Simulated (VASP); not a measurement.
# Sn2P5 (a cell with a defect) in VASP: a series of runs

Runs on Sn2P5 (a cell with a defect). Level: PBE. Tasks: single point.

Everything below comes from runs of VASP 6.6.1. Logs are shortened: lines on timing, memory, paths and dates and some standing lists are left out, and cuts for length are marked.

### Step 1. The structure

The cell holds a defect, 7 atoms: a = 5.519 Å, b = 5.519 Å, c = 5.519 Å, α = 83.95°, β = 83.95°, γ = 83.95°.

### Step 2. Single point, PBE

INCAR reads:

```
SYSTEM = Sn2P5
PREC = Accurate
ENCUT = 520
EDIFF = 1E-6
ISMEAR = 1
SIGMA = 0.15
LREAL = .False.
LASPH = .True.
NELM = 100
ALGO = Normal
ISIF = 2
LWAVE = .False.
LCHARG = .False.
GGA = PE
NBANDS = 36
```

KPOINTS reads:

```
Automatic mesh
0
Gamma
  3 3 3
  0 0 0
```

POSCAR reads:

```
Sn2P5
1.0
    3.6909297100      2.1309594300      3.5057649000
   -3.6909297100      2.1309594300      3.5057649000
    0.0000000000     -4.2619183500      3.5057652000
P Sn
5 2
Direct
    0.8298277913      0.2276629780      0.7919320948
    0.8278564611      0.7939923646      0.2288844997
    0.2213203299      0.8153400410      0.1434004931
    0.7457319604      0.1946521079      0.1923786969
    0.2227299934      0.1395241282      0.8166634250
    0.2619334904      0.2830812787      0.2810383173
    0.6515822799      0.7490149129      0.7476597470
```

Potentials or basis: VASP PAW PBE potentials, release 64 (P, Sn_d).

Run with:

```
$ cat potpaw_PBE.64/P/POTCAR potpaw_PBE.64/Sn_d/POTCAR > POTCAR
$ mpirun -np 1 vasp_std > vasp.out
```

OUTCAR:

```text
SYSTEM = Sn2P5
   PREC = Accurate
   ENCUT = 520
   EDIFF = 1E-6
   ISMEAR = 1
   LREAL = .False.
   LASPH = .True.
   NELM = 100
   ISIF = 2
   GGA = PE

 ion  position               nearest neighbor table
   1  0.830  0.228  0.792-   5 2.19   4 2.20   7 2.93   7 2.96
   2  0.828  0.794  0.229-   3 2.19   4 2.20   7 2.92   7 2.97
   3  0.221  0.815  0.143-   2 2.19   5 2.40   6 2.80   6 2.95   7 3.07
   4  0.746  0.195  0.192-   2 2.20   1 2.20   6 2.67   6 3.04
   5  0.223  0.140  0.817-   1 2.19   3 2.40   6 2.80   6 2.97   7 3.05
   6  0.262  0.283  0.281-   4 2.67   5 2.80   3 2.80   3 2.95   5 2.97   4 3.04
   7  0.652  0.749  0.748-   2 2.92   1 2.93   1 2.96   2 2.97   5 3.05   3 3.07

  LATTYP: Found a trigonal (rhomboedric) cell.
 ALAT       =     5.5185448943
 COS(alpha) =     0.1053516096

  Lattice vectors:

 A1 = (   3.6909297100,   2.1309594300,   3.5057649000)
 A2 = (  -3.6909297100,   2.1309594300,   3.5057649000)
 A3 = (   0.0000000000,  -4.2619183500,   3.5057652000)

Analysis of symmetry for initial positions (statically):
=====================================================================
 Subroutine PRICEL returns:
 Original cell was already a primitive cell.

 Routine SETGRP: Setting up the symmetry group for a
 trigonal (rhombohedral) supercell.

 Subroutine GETGRP returns: Found  1 space group operations
 (whereof  1 operations were pure point group operations)
 out of a pool of 12 trial point group operations.

The static configuration has the point symmetry C_1 .

Analysis of symmetry for dynamics (positions and initial velocities):
=====================================================================
 Subroutine PRICEL returns:
 Original cell was already a primitive cell.

 Routine SETGRP: Setting up the symmetry group for a
 trigonal (rhombohedral) supercell.

 Subroutine GETGRP returns: Found  1 space group operations
 (whereof  1 operations were pure point group operations)
 out of a pool of 12 trial point group operations.

The dynamic configuration has the point symmetry C_1 .

 Subroutine INISYM returns: Found  1 space group operations
 (whereof  1 operations are pure point group operations),
 and found     1 'primitive' translations

----------------------------------------------------------------------------------------

                                     Primitive cell

  volume of cell :     165.4417

  direct lattice vectors                    reciprocal lattice vectors
     3.690929710  2.130959430  3.505764900     0.135467224  0.078212042  0.095081479
    -3.690929710  2.130959430  3.505764900    -0.135467224  0.078212042  0.095081479
     0.000000000 -4.261918350  3.505765200     0.000000000 -0.156424072  0.095081490

  length of vectors
     5.518544894  5.518544894  5.518544886     0.183054582  0.183054582  0.183054582

  position of ions in fractional coordinates (direct lattice)
     0.829827791  0.227662978  0.791932095
     0.827856461  0.793992365  0.228884500
     0.221320330  0.815340041  0.143400493
     0.745731960  0.194652108  0.192378697
     0.222729993  0.139524128  0.816663425
     0.261933490  0.283081279  0.281038317
     0.651582280  0.749014913  0.747659747

  ion indices of the primitive-cell ions
   primitive index   ion index
                 1           1
                 2           2
                 3           3
                 4           4
                 5           5
                 6           6
                 7           7

----------------------------------------------------------------------------------------

 KPOINTS: Automatic mesh

Automatic generation of k-mesh.
 Grid dimensions read from file:
 generate k-points for:    3    3    3

 Generating k-lattice:

  Cartesian coordinates                     Fractional coordinates (reciprocal lattice)
     0.045155741  0.026070681  0.031693826     0.333333333  0.000000000  0.000000000
    -0.045155741  0.026070681  0.031693826     0.000000000  0.333333333  0.000000000
     0.000000000 -0.052141357  0.031693830     0.000000000  0.000000000  0.333333333

  Length of vectors
     0.061018194  0.061018194  0.061018194

  Shift w.r.t. Gamma in fractional coordinates (k-lattice)
     0.000000000  0.000000000  0.000000000

 Subroutine IBZKPT returns following result:
 ===========================================

 Found     14 irreducible k-points:

 Following reciprocal coordinates:
            Coordinates               Weight
  0.000000  0.000000  0.000000      1.000000
  0.333333  0.000000 -0.000000      2.000000
  0.000000  0.333333 -0.000000      2.000000
  0.000000  0.000000  0.333333      2.000000
  0.333333  0.333333 -0.000000      2.000000
 -0.333333 -0.000000 -0.333333      2.000000
  0.000000  0.333333  0.333333      2.000000
 -0.333333  0.333333  0.000000      2.000000
  0.333333  0.000000 -0.333333      2.000000
 -0.000000 -0.333333  0.333333      2.000000
  0.333333  0.333333  0.333333      2.000000
 -0.333333  0.333333  0.333333      2.000000
  0.333333 -0.333333  0.333333      2.000000
  0.333333  0.333333 -0.333333      2.000000
   k-points           NKPTS =     14   k-points in BZ     NKDIM =     14   number of bands    NBANDS=     36
   number of dos      NEDOS =    301   number of ions     NIONS =      7
   total plane-waves  NPLWV =  74088
   dimension x,y,z NGX =    42 NGY =   42 NGZ =   42
   dimension x,y,z NGXF=    84 NGYF=   84 NGZF=   84
   ions per type =               5   2
   NGX,Y,Z   is equivalent  to a cutoff of  12.65, 12.65, 12.65 a.u.
   NGXF,Y,Z  is equivalent  to a cutoff of  25.30, 25.30, 25.30 a.u.
 SYSTEM =  Sn2P5
   PREC   = accura    normal or accurate (medium, high low for compatibility)
   ISTART =      0    job   : 0-new  1-cont  2-samecut
   ICHARG =      2    charge: 1-file 2-atom 10-const
   ISPIN  =      1    spin polarized calculation?
   LNONCOLLINEAR =      F non collinear calculations
   LSORBIT =      F    spin-orbit coupling
   LASPH  =      T    aspherical Exc in radial PAW
   ENCUT  =  520.0 eV  38.22 Ry    6.18 a.u.  10.26 10.26 10.26*2*pi/ulx,y,z
   NELM   =    100;   NELMIN=  2; NELMDL= -5     # of ELM steps
   EDIFF  = 0.1E-05   stopping-criterion for ELM
   LREAL  =      F    real-space projection
   EDIFFG = 0.1E-04   stopping-criterion for IOM
   NSW    =      0    number of steps for IOM
   IBRION =     -1    ionic relax: 0-MD 1-quasi-New 2-CG
   NFREE  =      0    steps in history (QN), initial steepest desc. (CG)
   ISIF   =      2    stress and relaxation
   ISYM   =      2    0-nonsym 1-usesym 2-fastsym
   POTIM  = 0.5000    time-step for ionic-motion
   TEBEG  =    0.0;   TEEND  =   0.0 temperature during run
   PSTRESS=    0.0 pullay stress
   NELECT =      53.0000    total number of electrons
   NUPDOWN=      -1.0000    fix difference up-down
   EMIN   =  10.00;   EMAX   =-10.00  energy-range for DOS
   EFERMI =   0.00;   METHOD = LEGACY
   ISMEAR =     1;   SIGMA  =   0.15  broadening in eV -4-tet -1-fermi 0-gaus
   EFERMI_NEDOS =   21; number of points for ismear=-14 and -15
   IALGO  =     38    algorithm
   IMIX   =      4    mixing-type and parameters
     AMIX     =   0.40;   BMIX     =  1.00
     AMIX_MAG =   1.60;   BMIX_MAG =  1.00
  volume/ion in A,a.u.               =      23.63       159.49
  Fermi-wavevector in a.u.,A,eV,Ry     =   1.120173  2.116820 17.072423  1.254788
  Thomas-Fermi vector in A             =   2.256818
   LORBIT       =      0    0 simple, 1 ext, 2 COOP (PROOUT), +10 PAW based schemes
   GGA     = PE    functional components
   LHFCALC =     F    Hartree Fock is set to
   AEXX    =    0.0000 exact exchange contribution
   IVDW    =     0    specifies the selected vdW correction
   LEPSILON=     F    determine dielectric tensor
   LRPA    =     F    only Hartree local field effects (RPA)
 non-spin polarized calculation
 Methfessel and Paxton  Order N= 1 SIGMA  =   0.15
  energy-cutoff  :      520.00
  volume of cell :      165.44
 maximum number of plane-waves:      4471
 NGX is ok and might be reduce to    42
   NGX = 21   NGY = 21   NGZ = 21

 number of electron      52.9999990 magnetization

 Free energy of the ion-electron system (eV)
  ---------------------------------------------------
  ext. energy  EPLUGINS =         0.00000000
  ---------------------------------------------------
  free energy    TOTEN  =       -33.70537056 eV

  energy without entropy =      -33.70766407  energy(sigma->0) =      -33.70613506

 E-fermi :   5.7903     XC(G=0):  -9.4536

 val. band max:        5.5393620330   @ k =   0.0000   0.3333   0.3333
 cond. band min:       5.8577519692   @ k =   0.0000   0.0000   0.3333
 fundamental gap:      0.3183899361
 Fermi energy:         5.7903235985

 k-point     1 :       0.0000    0.0000    0.0000
  band No.  band energies     occupation
      1     -15.9183      2.00000
      2     -15.9092      2.00000
      3     -15.9043      2.00000
      4     -15.8799      2.00000
      5     -15.8748      2.00000
      6     -15.5976      2.00000
[... 28 lines left out ...]
     35      10.3502      0.00000
     36      10.6797      0.00000

 k-point     2 :       0.3333    0.0000   -0.0000
  band No.  band energies     occupation
      1     -15.9181      2.00000
      2     -15.9092      2.00000
      3     -15.9043      2.00000
      4     -15.8799      2.00000
      5     -15.8747      2.00000
      6     -15.5968      2.00000
[... 28 lines left out ...]
     35       9.8694      0.00000
     36      10.9298      0.00000
[... 427 lines left out ...]
     35       9.6518      0.00000
     36      10.1420      0.00000

 k-point    14 :       0.3333    0.3333   -0.3333
  band No.  band energies     occupation
      1     -15.9175      2.00000
      2     -15.9096      2.00000
      3     -15.9046      2.00000
      4     -15.8775      2.00000
      5     -15.8752      2.00000
      6     -15.5965      2.00000
[... 28 lines left out ...]
     35       9.6559      0.00000
     36      10.1530      0.00000

------------------------ aborting loop because EDIFF is reached ----------------------------------------

  FORCE on cell =-STRESS in cart. coord.  units (eV):
  Direction    XX          YY          ZZ          XY          YZ          ZX
  --------------------------------------------------------------------------------------
  -------------------------------------------------------------------------------------
  Total        0.3106282     -1.2267772      0.0448878      1.3977229      0.7648710      1.3935118
  in kB        3.0081987    -11.8804067      0.4347038     13.5358856      7.4071953     13.4951048
  external PRESSURE =      -2.8125014 kB  Pullay stress =       0.0000000 kB

 VOLUME and BASIS-vectors are now :
 -----------------------------------------------------------------------------
  energy-cutoff  :      520.00
  volume of cell :      165.44
      direct lattice vectors                 reciprocal lattice vectors
     3.690929710  2.130959430  3.505764900     0.135467224  0.078212042  0.095081479
    -3.690929710  2.130959430  3.505764900    -0.135467224  0.078212042  0.095081479
     0.000000000 -4.261918350  3.505765200     0.000000000 -0.156424072  0.095081490

 POSITION                                       TOTAL-FORCE (eV/Angst)
 -----------------------------------------------------------------------------------
      2.22255     -1.12168      6.48364         0.025874     -0.029194      0.040427
      0.12499      2.48061      6.48824        -0.013258      0.033743      0.044463
     -2.19249      1.59792      4.13702        -0.030907      0.007979     -0.024656
      2.03400      1.18402      3.97120         0.040908      0.024181     -0.018701
      0.30711     -2.70860      4.13301        -0.002899     -0.030344     -0.024584
     -0.07806     -0.03636      2.89595        -0.030384     -0.016495     -0.015412
     -0.35962     -0.20185      7.53128         0.010667      0.010129     -0.001539
 -----------------------------------------------------------------------------------
    total drift:                                0.000150      0.000437     -0.001223

  FREE ENERGIE OF THE ION-ELECTRON SYSTEM (eV)
  ---------------------------------------------------
  free  energy   TOTEN  =       -33.7053705597 eV

  energy  without entropy=      -33.7076640742  energy(sigma->0) =      -33.70613506
```

Run time: 2 min. Hardware: 1 thread of AMD EPYC 7R43 (Zen 3), shared host; peak memory 0.23 GiB.

Results:

```
Free energy            : -33.7054 eV
Pressure               : -0.3 GPa
Largest force          : 0.057 eV/Å
Band gap on the k mesh : none (metal or under the smearing width)
```

Forces on the atoms (eV/Å):
```
P    0.026 -0.029  0.040
P   -0.013  0.034  0.044
P   -0.031  0.008 -0.025
P    0.041  0.024 -0.019
P   -0.003 -0.030 -0.025
Sn  -0.030 -0.016 -0.015
Sn   0.011  0.010 -0.002
```

Stress tensor (GPa, compression positive):
```
 0.30  1.35  1.35
 1.35 -1.19  0.74
 1.35  0.74  0.04
```

Levels at points of the mesh, in eV from the Fermi level:
```csv
k point,band 24,band 25,band 26,band 27,band 28,band 29
"(0.00, 0.00, 0.00)",-2.14,-1.82,-1.82,-0.71,1.34,1.65
```

Caveat: the k mesh is coarse (spacing up to 0.38 Å⁻¹), so the values aren't converged.

### Step 3. Single point, PBE

INCAR reads:

```
SYSTEM = Sn2P5
  PREC = Accurate
  ENCUT = 520
  EDIFF = 1E-6
  ISMEAR = 1
  SIGMA = 0.15
  LREAL = .FALSE.
  LASPH = .TRUE.
  NELM = 100
  ALGO = Normal
  ISIF = 2
  LWAVE = .FALSE.
  LCHARG = .FALSE.
  GGA = PE
  NBANDS = 36
```

KPOINTS reads:

```
Automatic mesh
0
G
  3 3 3
  0 0 0
```

POSCAR reads:

```
Sn2P5
1.0
    3.6909297100      2.1309594300      3.5057649000
   -3.6909297100      2.1309594300      3.5057649000
    0.0000000000     -4.2619183500      3.5057652000
P Sn
5 2
Direct
    0.8301005912      0.2479204445      0.7950722688
    0.8251174071      0.7913264629      0.2160891487
    0.2148920047      0.8052657509      0.0784669630
    0.7473701120      0.1909341565      0.1965402104
    0.2230556505      0.1493322199      0.8001299330
    0.2592547046      0.2827661249      0.2654488672
    0.6737023103      0.7480762544      0.7484804208
```

Potentials or basis: VASP PAW PBE potentials, release 64 (P, Sn_d).

Run with:

```
$ cat potpaw_PBE.64/P/POTCAR potpaw_PBE.64/Sn_d/POTCAR > POTCAR
$ mpirun -np 1 vasp_std > vasp.out
```

It took 1.7 min on 1 thread of AMD EPYC 7R43 (Zen 3), shared host; peak memory 0.24 GiB.

Results (log left out):

```
Free energy            : -33.5972 eV
Pressure               : 0.2 GPa
Largest force          : 0.564 eV/Å
Band gap on the k mesh : none (metal or under the smearing width)
```

Forces in eV/Å, atoms in the order of the input:
```
P    0.070 -0.045 -0.089
P    0.032  0.160 -0.036
P   -0.037 -0.158  0.540
P    0.056  0.044 -0.098
P   -0.142  0.099 -0.078
Sn   0.160 -0.063 -0.103
Sn  -0.138 -0.037 -0.136
```

Stress tensor (GPa, compression positive):
```
 0.87  1.01  1.76
 1.01 -1.03  1.03
 1.76  1.03  0.81
```

Levels at points of the mesh, in eV from the Fermi level:
```csv
k point,band 24,band 25,band 26,band 27,band 28,band 29
"(0.00, 0.00, 0.00)",-2.13,-1.80,-1.68,-0.75,1.32,1.72
```

Caveat: the k mesh is coarse (spacing up to 0.38 Å⁻¹), so the values aren't converged.
